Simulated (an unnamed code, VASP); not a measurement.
# Cross-check of PmP between VASP and the unnamed code

One calculation is typed for both programs; each brings its own data sets and cutoff. How far apart do they land? The cell is invented: As first built, before any earlier steps moved the atoms (in the runner's words): it takes the PmN structure with some of its atoms replaced by other elements, volume scaled by an estimate. It may not be a known or stable phase. The cell is taken from a series of VASP runs on this material, whose earlier steps may have relaxed, scaled or displaced it; both programs get it as it stands.

Calculated with the unnamed code; plane waves, with VASP 6.6.1 beside it; band structure at r2SCAN with D4, DFT+U and single point at r2SCAN with D4, DFT+U.

In doubt: a part-filled 4f shell, where there is one, can sit in one of many states, so energies may not be the lowest and differences between runs may mislead; derivatives with an open 4f shell can jump between states, which bears on forces and vibrations.

## Step 1: Starting point

Symmetry: Fm-3m, No. 225, cubic system. Conventional cell: a = 5.849 Å, b = 5.849 Å, c = 5.849 Å, α = 90.00°, β = 90.00°, γ = 90.00°. Nearest to Pm lie 6 P at 2.92 Å. Nearest to P lie 6 Pm at 2.92 Å. As first built, before any earlier steps moved the atoms (in the runner's words): sites of the PmN structure (space group 225) filled with other elements, volume scaled by an estimate. Farther neighbours are not listed.

Structure file:

```cif
data_structure
_symmetry_space_group_name_H-M 'P 1'
_symmetry_Int_Tables_number 1
_cell_length_a 4.1358
_cell_length_b 4.1358
_cell_length_c 4.1358
_cell_angle_alpha 60.000
_cell_angle_beta 60.000
_cell_angle_gamma 60.000
_cell_volume 50.02
loop_
_atom_site_label
_atom_site_type_symbol
_atom_site_fract_x
_atom_site_fract_y
_atom_site_fract_z
_atom_site_occupancy
Pm1 Pm 0.00000 0.00000 0.00000 1
P2 P 0.50000 0.50000 0.50000 1
```

## Step 2: VASP: band structure, r2SCAN with D4, DFT+U

With cell and atoms fixed, the geometry can't cause a difference; cores, projectors, grids and the points listed under the comparison can.

Lines of VASP's logs that name or quote its potential files are left out.

INCAR reads:

```
SYSTEM = PmP
PREC = Accurate
ENCUT = 450
EDIFF = 1E-06
NELM = 150
ISMEAR = -1
SIGMA = 0.05
LREAL = .FALSE.
ALGO = Normal
METAGGA = R2SCAN
IVDW = 13
VDW_S6 = 1
VDW_S8 = 0.6018749
VDW_A1 = 0.51559235
VDW_A2 = 5.77342911
LASPH = .TRUE.
NBANDS = 23
ISPIN = 2
MAGMOM = 4.073 -0.128
LDAU = .TRUE.
LDAUTYPE = 2
LDAUL = 3 -1
LDAUU = 4 0
LDAUJ = 0 0
LDAUPRINT = 1
LMAXMIX = 6
AMIX = 0.2
BMIX = 1E-04
AMIX_MAG = 0.8
BMIX_MAG = 1E-04
LORBIT = 11
LWAVE = .FALSE.
LCHARG = .FALSE.
```

POSCAR reads:

```
PmP
1.0
    0.0000000000      2.9244199204      2.9244199204
    2.9244199204      0.0000000000      2.9244199204
    2.9244199204      2.9244199204      0.0000000000
Pm P
1 1
Direct
    0.0000000000      0.0000000000      0.0000000000
    0.5000000000      0.5000000000      0.5000000000
```

KPOINTS reads:

```
Automatic mesh
0
Gamma
7 7 7
0 0 0
```

KPOINTS_OPT reads:

```
Line mode
16
Line-mode
Reciprocal
  0.00000000   0.00000000   0.00000000 GAMMA
  0.50000000   0.00000000   0.50000000 X

  0.50000000   0.00000000   0.50000000 X
  0.50000000   0.25000000   0.75000000 W

  0.50000000   0.25000000   0.75000000 W
  0.37500000   0.37500000   0.75000000 K

  0.37500000   0.37500000   0.75000000 K
  0.00000000   0.00000000   0.00000000 GAMMA

  0.00000000   0.00000000   0.00000000 GAMMA
  0.50000000   0.50000000   0.50000000 L

  0.50000000   0.50000000   0.50000000 L
  0.62500000   0.25000000   0.62500000 U

  0.62500000   0.25000000   0.62500000 U
  0.50000000   0.25000000   0.75000000 W

  0.50000000   0.25000000   0.75000000 W
  0.50000000   0.50000000   0.50000000 L

  0.50000000   0.50000000   0.50000000 L
  0.37500000   0.37500000   0.75000000 K

  0.62500000   0.25000000   0.62500000 U
  0.50000000   0.00000000   0.50000000 X
```

The projector-augmented-wave data sets are Pm and P (PBE family, release 64).

Run with:

```sh
$ mpirun -np 1 vasp_std
```

Numbers of over 12 decimals in the logs are rounded to 6 here.

The log of the run:

```text
[banner, memory and clock lines left out]
running    1 mpi-ranks, on    1 nodes
 distrk:  each k-point on    1 cores,    1 groups
 distr:  one band on    1 cores,    1 groups

 POSCAR found type information on POSCAR PmP
 POSCAR found :  2 types and       2 ions
|                                                                             |
|               ----> ADVICE to this user running VASP <----                  |
|                                                                             |
|     You enforced a specific xc type in the INCAR file but a different       |
|     [... a line on the potential file left out ...]
|     I HOPE YOU KNOW WHAT YOU ARE DOING!                                     |
|                                                                             |

 LDA part: xc-table for (None), standard interpolation
 POSCAR, INCAR and KPOINTS ok, starting setup
 FFT: planning ... GRIDC
 FFT: planning ... GRID_SOFT
 FFT: planning ... GRID
 WAVECAR not read
 entering main loop
       N       E                     dE             d eps       ncg     rms          rms(c)
DAV:   1     0.115173352235E+03    0.11517E+03   -0.73665E+03  1919   0.111E+03
DAV:   2    -0.282560487304E+02   -0.14343E+03   -0.12636E+03  2131   0.221E+02
DAV:   3    -0.467397316347E+02   -0.18484E+02   -0.17843E+02  2389   0.845E+01
DAV:   4    -0.479042247231E+02   -0.11645E+01   -0.11569E+01  2866   0.203E+01
DAV:   5    -0.479269684617E+02   -0.22744E-01   -0.22705E-01  2540   0.239E+00    0.366E+01
DAV:   6    -0.546339521092E+02   -0.67070E+01   -0.14561E+02  2153   0.772E+01    0.547E+01
DAV:   7    -0.416365519448E+02    0.12997E+02   -0.82804E+01  2243   0.488E+01    0.346E+01
DAV:   8    -0.404907808075E+02    0.11458E+01   -0.28040E+01  2835   0.127E+01    0.361E+01
DAV:   9    -0.418047897254E+02   -0.13140E+01   -0.37808E-01  2862   0.503E+00    0.376E+01
DAV:  10    -0.426321367913E+02   -0.82735E+00   -0.26547E+02  2586   0.381E+01    0.119E+01
DAV:  11    -0.436112142984E+02   -0.97908E+00   -0.10771E+00  2549   0.671E+00    0.894E+00
DAV:  12    -0.412850641646E+02    0.23262E+01   -0.48120E-01  2746   0.711E+00    0.678E+00
DAV:  13    -0.423000134127E+02   -0.10149E+01   -0.19366E+00  2865   0.709E+00    0.370E+00
DAV:  14    -0.429075045735E+02   -0.60749E+00   -0.66655E-02  2707   0.267E+00    0.279E+00
[...]
DAV:  21    -0.450907579968E+02   -0.14621E-03   -0.13491E-03  2800   0.184E-01    0.467E-01
DAV:  22    -0.450906027425E+02    0.15525E-03   -0.43423E-03  2704   0.346E-01    0.212E-01
DAV:  23    -0.450904675953E+02    0.13515E-03   -0.33655E-04  2725   0.164E-01    0.183E-01
DAV:  24    -0.450907194567E+02   -0.25186E-03   -0.86235E-04  2926   0.136E-01    0.749E-02
DAV:  25    -0.450906730690E+02    0.46388E-04   -0.12063E-04  2672   0.894E-02    0.365E-02
DAV:  26    -0.450908158676E+02   -0.14280E-03   -0.26564E-05  2666   0.628E-02    0.246E-02
DAV:  27    -0.450908376056E+02   -0.21738E-04   -0.40423E-06  1974   0.190E-02    0.174E-02
DAV:  28    -0.450908381677E+02   -0.56213E-06   -0.46681E-07  1452   0.597E-03
   1 F= -.45315173E+02 E0= -.45277734E+02  d E =-.748797E-01  mag=     4.0168
 Start KPOINTS_OPT (optional k-point list driver)
k-point batch [1-20\160]
       N       E                     dE             ncg
DAV:   1     0.103619679228E+04   -0.66547E+04     1953
DAV:   2    -0.176708043595E+04   -0.28033E+04     2110
DAV:   3    -0.218870515380E+04   -0.42162E+03     2361
DAV:   4    -0.220954203602E+04   -0.20837E+02     2620
DAV:   5    -0.221023975345E+04   -0.69772E+00     2761
DAV:   6    -0.221026383801E+04   -0.24085E-01     2756
DAV:   7    -0.221026404374E+04   -0.20574E-03     2728
DAV:   8    -0.221026405101E+04   -0.72645E-05     2217
DAV:   9    -0.221026405121E+04   -0.19941E-06     1685
[...]
k-point batch [141-160\160]
       N       E                     dE             ncg
DAV:   1     0.860560523444E+03   -0.12498E+05     1988
DAV:   2    -0.178789882625E+04   -0.26485E+04     2080
DAV:   3    -0.221217073936E+04   -0.42427E+03     2349
DAV:   4    -0.223602657588E+04   -0.23856E+02     2724
DAV:   5    -0.223686972908E+04   -0.84315E+00     2659
DAV:   6    -0.223689507753E+04   -0.25348E-01     2947
DAV:   7    -0.223689537191E+04   -0.29438E-03     2604
DAV:   8    -0.223689538156E+04   -0.96505E-05     2365
DAV:   9    -0.223689538182E+04   -0.25747E-06     1713
```

Parts of OUTCAR (step 2):

```text
ion  position               nearest neighbor table
   1  0.000  0.000  0.000-   2 2.92   2 2.92   2 2.92   2 2.92   2 2.92   2 2.92
   2  0.500  0.500  0.500-   1 2.92   1 2.92   1 2.92   1 2.92   1 2.92   1 2.92

  LATTYP: Found a face centered cubic cell.
 ALAT       =     5.8488398408

 Subroutine GETGRP returns: Found 48 space group operations
 (whereof 48 operations were pure point group operations)

The static configuration has the point symmetry O_h .

 Found     20 irreducible k-points:

   k-points           NKPTS =     20   k-points in BZ     NKDIM =     20   number of bands    NBANDS=     23

   dimension x,y,z NGX =    30 NGY =   30 NGZ =   30
   dimension x,y,z NGXF=    60 NGYF=   60 NGZF=   60

   ENCUT  =  450.0 eV  33.07 Ry    5.75 a.u.   7.15  7.15  7.15*2*pi/ulx,y,z

   NELECT =      20.0000    total number of electrons

 k-points in reciprocal lattice and weights: Automatic mesh
   0.00000000  0.00000000  0.00000000       0.003
   0.14285714  0.00000000  0.00000000       0.023
   0.28571429  0.00000000  0.00000000       0.023
   0.42857143  0.00000000  0.00000000       0.023
   0.14285714  0.14285714  0.00000000       0.017
   0.28571429  0.14285714  0.00000000       0.070
   0.42857143  0.14285714  0.00000000       0.070
  -0.42857143  0.14285714  0.00000000       0.070
  -0.28571429  0.14285714  0.00000000       0.070
[...]
-0.42857143  0.42857143  0.14285714       0.070
  -0.28571429  0.42857143  0.14285714       0.070

atom =   1  type =  1  l = 3

 onsite density matrix

spin component  1

  0.6076  0.0000 -0.2882  0.0000 -0.0000  0.0000 -0.0000
  0.0000  0.0008  0.0000 -0.0000  0.0000  0.0000 -0.0000
 -0.2882  0.0000  0.7564  0.0000 -0.0000  0.0000  0.0000
  0.0000 -0.0000  0.0000  0.3843 -0.0000 -0.0000  0.0000
 -0.0000  0.0000 -0.0000 -0.0000  0.7564 -0.0000  0.2882
  0.0000  0.0000  0.0000 -0.0000 -0.0000  0.9796  0.0000
 -0.0000 -0.0000  0.0000  0.0000  0.2882  0.0000  0.6076

spin component  2

  0.0053 -0.0000  0.0025  0.0000 -0.0000 -0.0000  0.0000
 -0.0000  0.0004 -0.0000 -0.0000 -0.0000  0.0000 -0.0000
  0.0025 -0.0000  0.0040 -0.0000 -0.0000 -0.0000 -0.0000
  0.0000 -0.0000 -0.0000  0.0072 -0.0000 -0.0000 -0.0000
 -0.0000 -0.0000 -0.0000 -0.0000  0.0040 -0.0000 -0.0025
 -0.0000  0.0000 -0.0000 -0.0000 -0.0000  0.0021 -0.0000
  0.0000 -0.0000 -0.0000 -0.0000 -0.0025 -0.0000  0.0053

 occupancies and eigenvectors

  o =  0.0004  v =  0.0000  0.0000  0.0000  0.0000  0.0000  0.0000  0.0000  0.0000  1.0000 -0.0000  0.0000 -0.0000 -0.0000 -0.0000      0.0000  0.0000  0.0000  0.0000  0.0000  0.0000  0.0000  0.0000  0.0000  0.0000  0.0000  0.0000  0.0000  0.0000
  o =  0.0008  v = -0.0000  1.0000 -0.0000  0.0000  0.0000  0.0000  0.0000  0.0000  0.0000  0.0000  0.0000  0.0000  0.0000  0.0000      0.0000  0.0000  0.0000  0.0000  0.0000  0.0000  0.0000  0.0000  0.0000  0.0000  0.0000  0.0000  0.0000  0.0000
  o =  0.0021  v =  0.0000  0.0000  0.0000  0.0000  0.0000  0.0000  0.0000  0.0003 -0.0000 -0.0004 -0.0000 -0.0000 -1.0000 -0.0000      0.0000  0.0000  0.0000  0.0000  0.0000  0.0000  0.0000  0.0000  0.0000  0.0000  0.0000  0.0000  0.0000  0.0000
  o =  0.0021  v =  0.0000  0.0000  0.0000  0.0000  0.0000  0.0000  0.0000 -0.0002  0.0000  0.0002 -0.0000  0.7906 -0.0000  0.6124      0.0000  0.0000  0.0000  0.0000  0.0000  0.0000  0.0000  0.0000  0.0000  0.0000  0.0000  0.0000  0.0000  0.0000
  o =  0.0021  v =  0.0000  0.0000  0.0000  0.0000  0.0000  0.0000  0.0000  0.6124 -0.0000 -0.7906 -0.0000  0.0002  0.0005  0.0002      0.0000  0.0000  0.0000  0.0000  0.0000  0.0000  0.0000  0.0000  0.0000  0.0000  0.0000  0.0000  0.0000  0.0000
  o =  0.0072  v =  0.0000  0.0000  0.0000  0.0000  0.0000  0.0000  0.0000 -0.0000 -0.0000 -0.0000  0.9999 -0.0072 -0.0000  0.0093      0.0000  0.0000  0.0000  0.0000  0.0000  0.0000  0.0000  0.0000  0.0000  0.0000  0.0000  0.0000  0.0000  0.0000
  o =  0.0072  v =  0.0000  0.0000  0.0000  0.0000  0.0000  0.0000  0.0000  0.0000 -0.0000  0.0000  0.0117  0.6123 -0.0000 -0.7905      0.0000  0.0000  0.0000  0.0000  0.0000  0.0000  0.0000  0.0000  0.0000  0.0000  0.0000  0.0000  0.0000  0.0000
  o =  0.0072  v =  0.0000  0.0000  0.0000  0.0000  0.0000  0.0000  0.0000  0.7906  0.0000  0.6124  0.0000 -0.0000 -0.0000  0.0000      0.0000  0.0000  0.0000  0.0000  0.0000  0.0000  0.0000  0.0000  0.0000  0.0000  0.0000  0.0000  0.0000  0.0000
  o =  0.3843  v = -0.7906 -0.0000 -0.6124  0.0045 -0.0005 -0.0000  0.0007  0.0000  0.0000  0.0000  0.0000  0.0000  0.0000  0.0000      0.0000  0.0000  0.0000  0.0000  0.0000  0.0000  0.0000  0.0000  0.0000  0.0000  0.0000  0.0000  0.0000  0.0000
  o =  0.3843  v =  0.0002 -0.0000  0.0001 -0.1456 -0.6059 -0.0000  0.7821  0.0000  0.0000  0.0000  0.0000  0.0000  0.0000  0.0000      0.0000  0.0000  0.0000  0.0000  0.0000  0.0000  0.0000  0.0000  0.0000  0.0000  0.0000  0.0000  0.0000  0.0000
  o =  0.3843  v =  0.0036 -0.0000  0.0028  0.9893 -0.0891 -0.0000  0.1151  0.0000  0.0000  0.0000  0.0000  0.0000  0.0000  0.0000      0.0000  0.0000  0.0000  0.0000  0.0000  0.0000  0.0000  0.0000  0.0000  0.0000  0.0000  0.0000  0.0000  0.0000
  o =  0.9796  v = -0.0000 -0.0000  0.0001 -0.0000  0.0520  0.9978  0.0403  0.0000  0.0000  0.0000  0.0000  0.0000  0.0000  0.0000      0.0000  0.0000  0.0000  0.0000  0.0000  0.0000  0.0000  0.0000  0.0000  0.0000  0.0000  0.0000  0.0000  0.0000
  o =  0.9796  v =  0.6124 -0.0000 -0.7906  0.0000  0.0007  0.0000  0.0005  0.0000  0.0000  0.0000  0.0000  0.0000  0.0000  0.0000      0.0000  0.0000  0.0000  0.0000  0.0000  0.0000  0.0000  0.0000  0.0000  0.0000  0.0000  0.0000  0.0000  0.0000
  o =  0.9796  v =  0.0005  0.0000 -0.0007 -0.0000 -0.7889  0.0658 -0.6110  0.0000  0.0000  0.0000  0.0000  0.0000  0.0000  0.0000      0.0000  0.0000  0.0000  0.0000  0.0000  0.0000  0.0000  0.0000  0.0000  0.0000  0.0000  0.0000  0.0000  0.0000

 average (electrostatic) potential at core
       1 -84.1258       2 -84.1874

 E-fermi :   5.6605

 spin component 1
 k-point     1 :       0.0000    0.0000    0.0000
  band No.  band energies     occupation
    ...
      7       1.6102      1.00000
      8       1.6102      1.00000
      9       4.8549      1.00000
     10       4.8549      1.00000
     11       4.8560      1.00000
     12       7.2374      0.00000
     13       7.2374      0.00000
     14       7.2386      0.00000
     15       7.5407      0.00000
     16       7.5407      0.00000
    ...

 k-point     2 :       0.1429    0.0000    0.0000
  band No.  band energies     occupation
    ...
      7       1.5958      1.00000
      8       1.6097      1.00000
      9       4.3903      1.00000
     10       4.6716      1.00000
     11       4.6721      1.00000
     12       6.1987      0.00002
     13       6.3323      0.00000
     14       6.3333      0.00000
     15       7.8545      0.00000
     16       7.9652      0.00000
    ...

 k-point     3 :       0.2857    0.0000    0.0000
  band No.  band energies     occupation
    ...
      7       1.5656      1.00000
      8       1.6109      1.00000
      9       3.1172      1.00000
     10       4.1750      1.00000
     11       4.1752      1.00000
     12       5.7418      0.16457
     13       5.8174      0.04159
     14       5.8188      0.04052
     15       7.9765      0.00000
     16       8.9408      0.00000
    ...

 k-point     4 :       0.4286    0.0000    0.0000
  band No.  band energies     occupation
    ...
      8       1.6120      1.00000
      9       2.0881      1.00000
     10       3.7853      1.00000
     11       3.7855      1.00000
     12       5.6424      0.58983
     13       5.6785      0.41117
     14       5.6799      0.40419
     15       8.1102      0.00000
     16      10.0086      0.00000
     17      10.1541      0.00000
    ...

 k-point     5 :       0.1429    0.1429    0.0000
  band No.  band energies     occupation
    ...
      7       1.5964      1.00000
      8       1.5964      1.00000
      9       3.9931      1.00000
     10       4.8075      1.00000
     11       4.8075      1.00000
     12       5.9907      0.00135
     13       6.5735      0.00000
     14       6.5735      0.00000
     15       6.9612      0.00000
     16       8.1341      0.00000
    ...

 k-point     6 :       0.2857    0.1429    0.0000
  band No.  band energies     occupation
    ...
      7       1.5718      1.00000
      8       1.5945      1.00000
      9       3.2403      1.00000
     10       4.4528      1.00000
     11       4.6053      1.00000
     12       5.7701      0.10060
     13       5.8783      0.01267
     14       6.0619      0.00033
     15       7.3442      0.00000
     16       8.2092      0.00000
    ...

  DFT-D4 for vdW energy calculation

  Edisp (eV):   -0.22434

  Total      -0.00057    -0.00057    -0.00057     0.00000     0.00000     0.00000
  in kB      -0.01828    -0.01828    -0.01828     0.00000     0.00000     0.00000
  external pressure =       -0.02 kB  Pullay stress =        0.00 kB

  energy-cutoff  :      450.00
  volume of cell :       50.02
      direct lattice vectors                 reciprocal lattice vectors
     0.000000000  2.924419920  2.924419920    -0.170974078  0.170974078  0.170974078
     2.924419920  0.000000000  2.924419920     0.170974078 -0.170974078  0.170974078
     2.924419920  2.924419920  0.000000000     0.170974078  0.170974078 -0.170974078

 POSITION                                       TOTAL-FORCE (eV/Angst)
 -----------------------------------------------------------------------------------
      0.00000      0.00000      0.00000         0.000000      0.000000      0.000000
      2.92442      2.92442      2.92442         0.000000      0.000000     -0.000000
 -----------------------------------------------------------------------------------
    total drift:                               -0.000000      0.000000      0.000000

  FREE ENERGIE OF THE ION-ELECTRON SYSTEM (eV)
  ---------------------------------------------------
  free  energy   TOTEN  =       -45.3151733950 eV

  energy  without entropy=      -45.2402937286  energy(sigma->0) =      -45.27773356

 total charge
# of ion       s       p       d       f       tot
--------------------------------------------------
    1        2.015   5.601   0.499   4.117  12.233
    2        1.026   1.555   0.000   0.000   2.582
--------------------------------------------------
tot          3.041   7.157   0.499   4.117  14.815

 magnetization (x)
# of ion       s       p       d       f       tot
--------------------------------------------------
    1       -0.028  -0.002   0.041   4.063   4.073
    2       -0.014  -0.114   0.000   0.000  -0.128
--------------------------------------------------
tot         -0.042  -0.116   0.041   4.063   3.945

[... 6 further parts left out ...]
```

Spin-orbit coupling is off here; with elements this heavy it splits and shifts levels by tenths of an eV or more.

(Continued in part 2 of 3.)

[Lines on the potential files, build, host, timing and source positions are cut from VASP's logs without a mark.]

[Logs are printed without paths, hosts, clocks, repeated set-up lines and the standing remarks that a program may print on its own settings, such as how far it seeks lower states.]

[Hosts, paths, dates, database ids (printed as entryN), source tags and the programs' standing remarks are cut or masked in the printed files.]
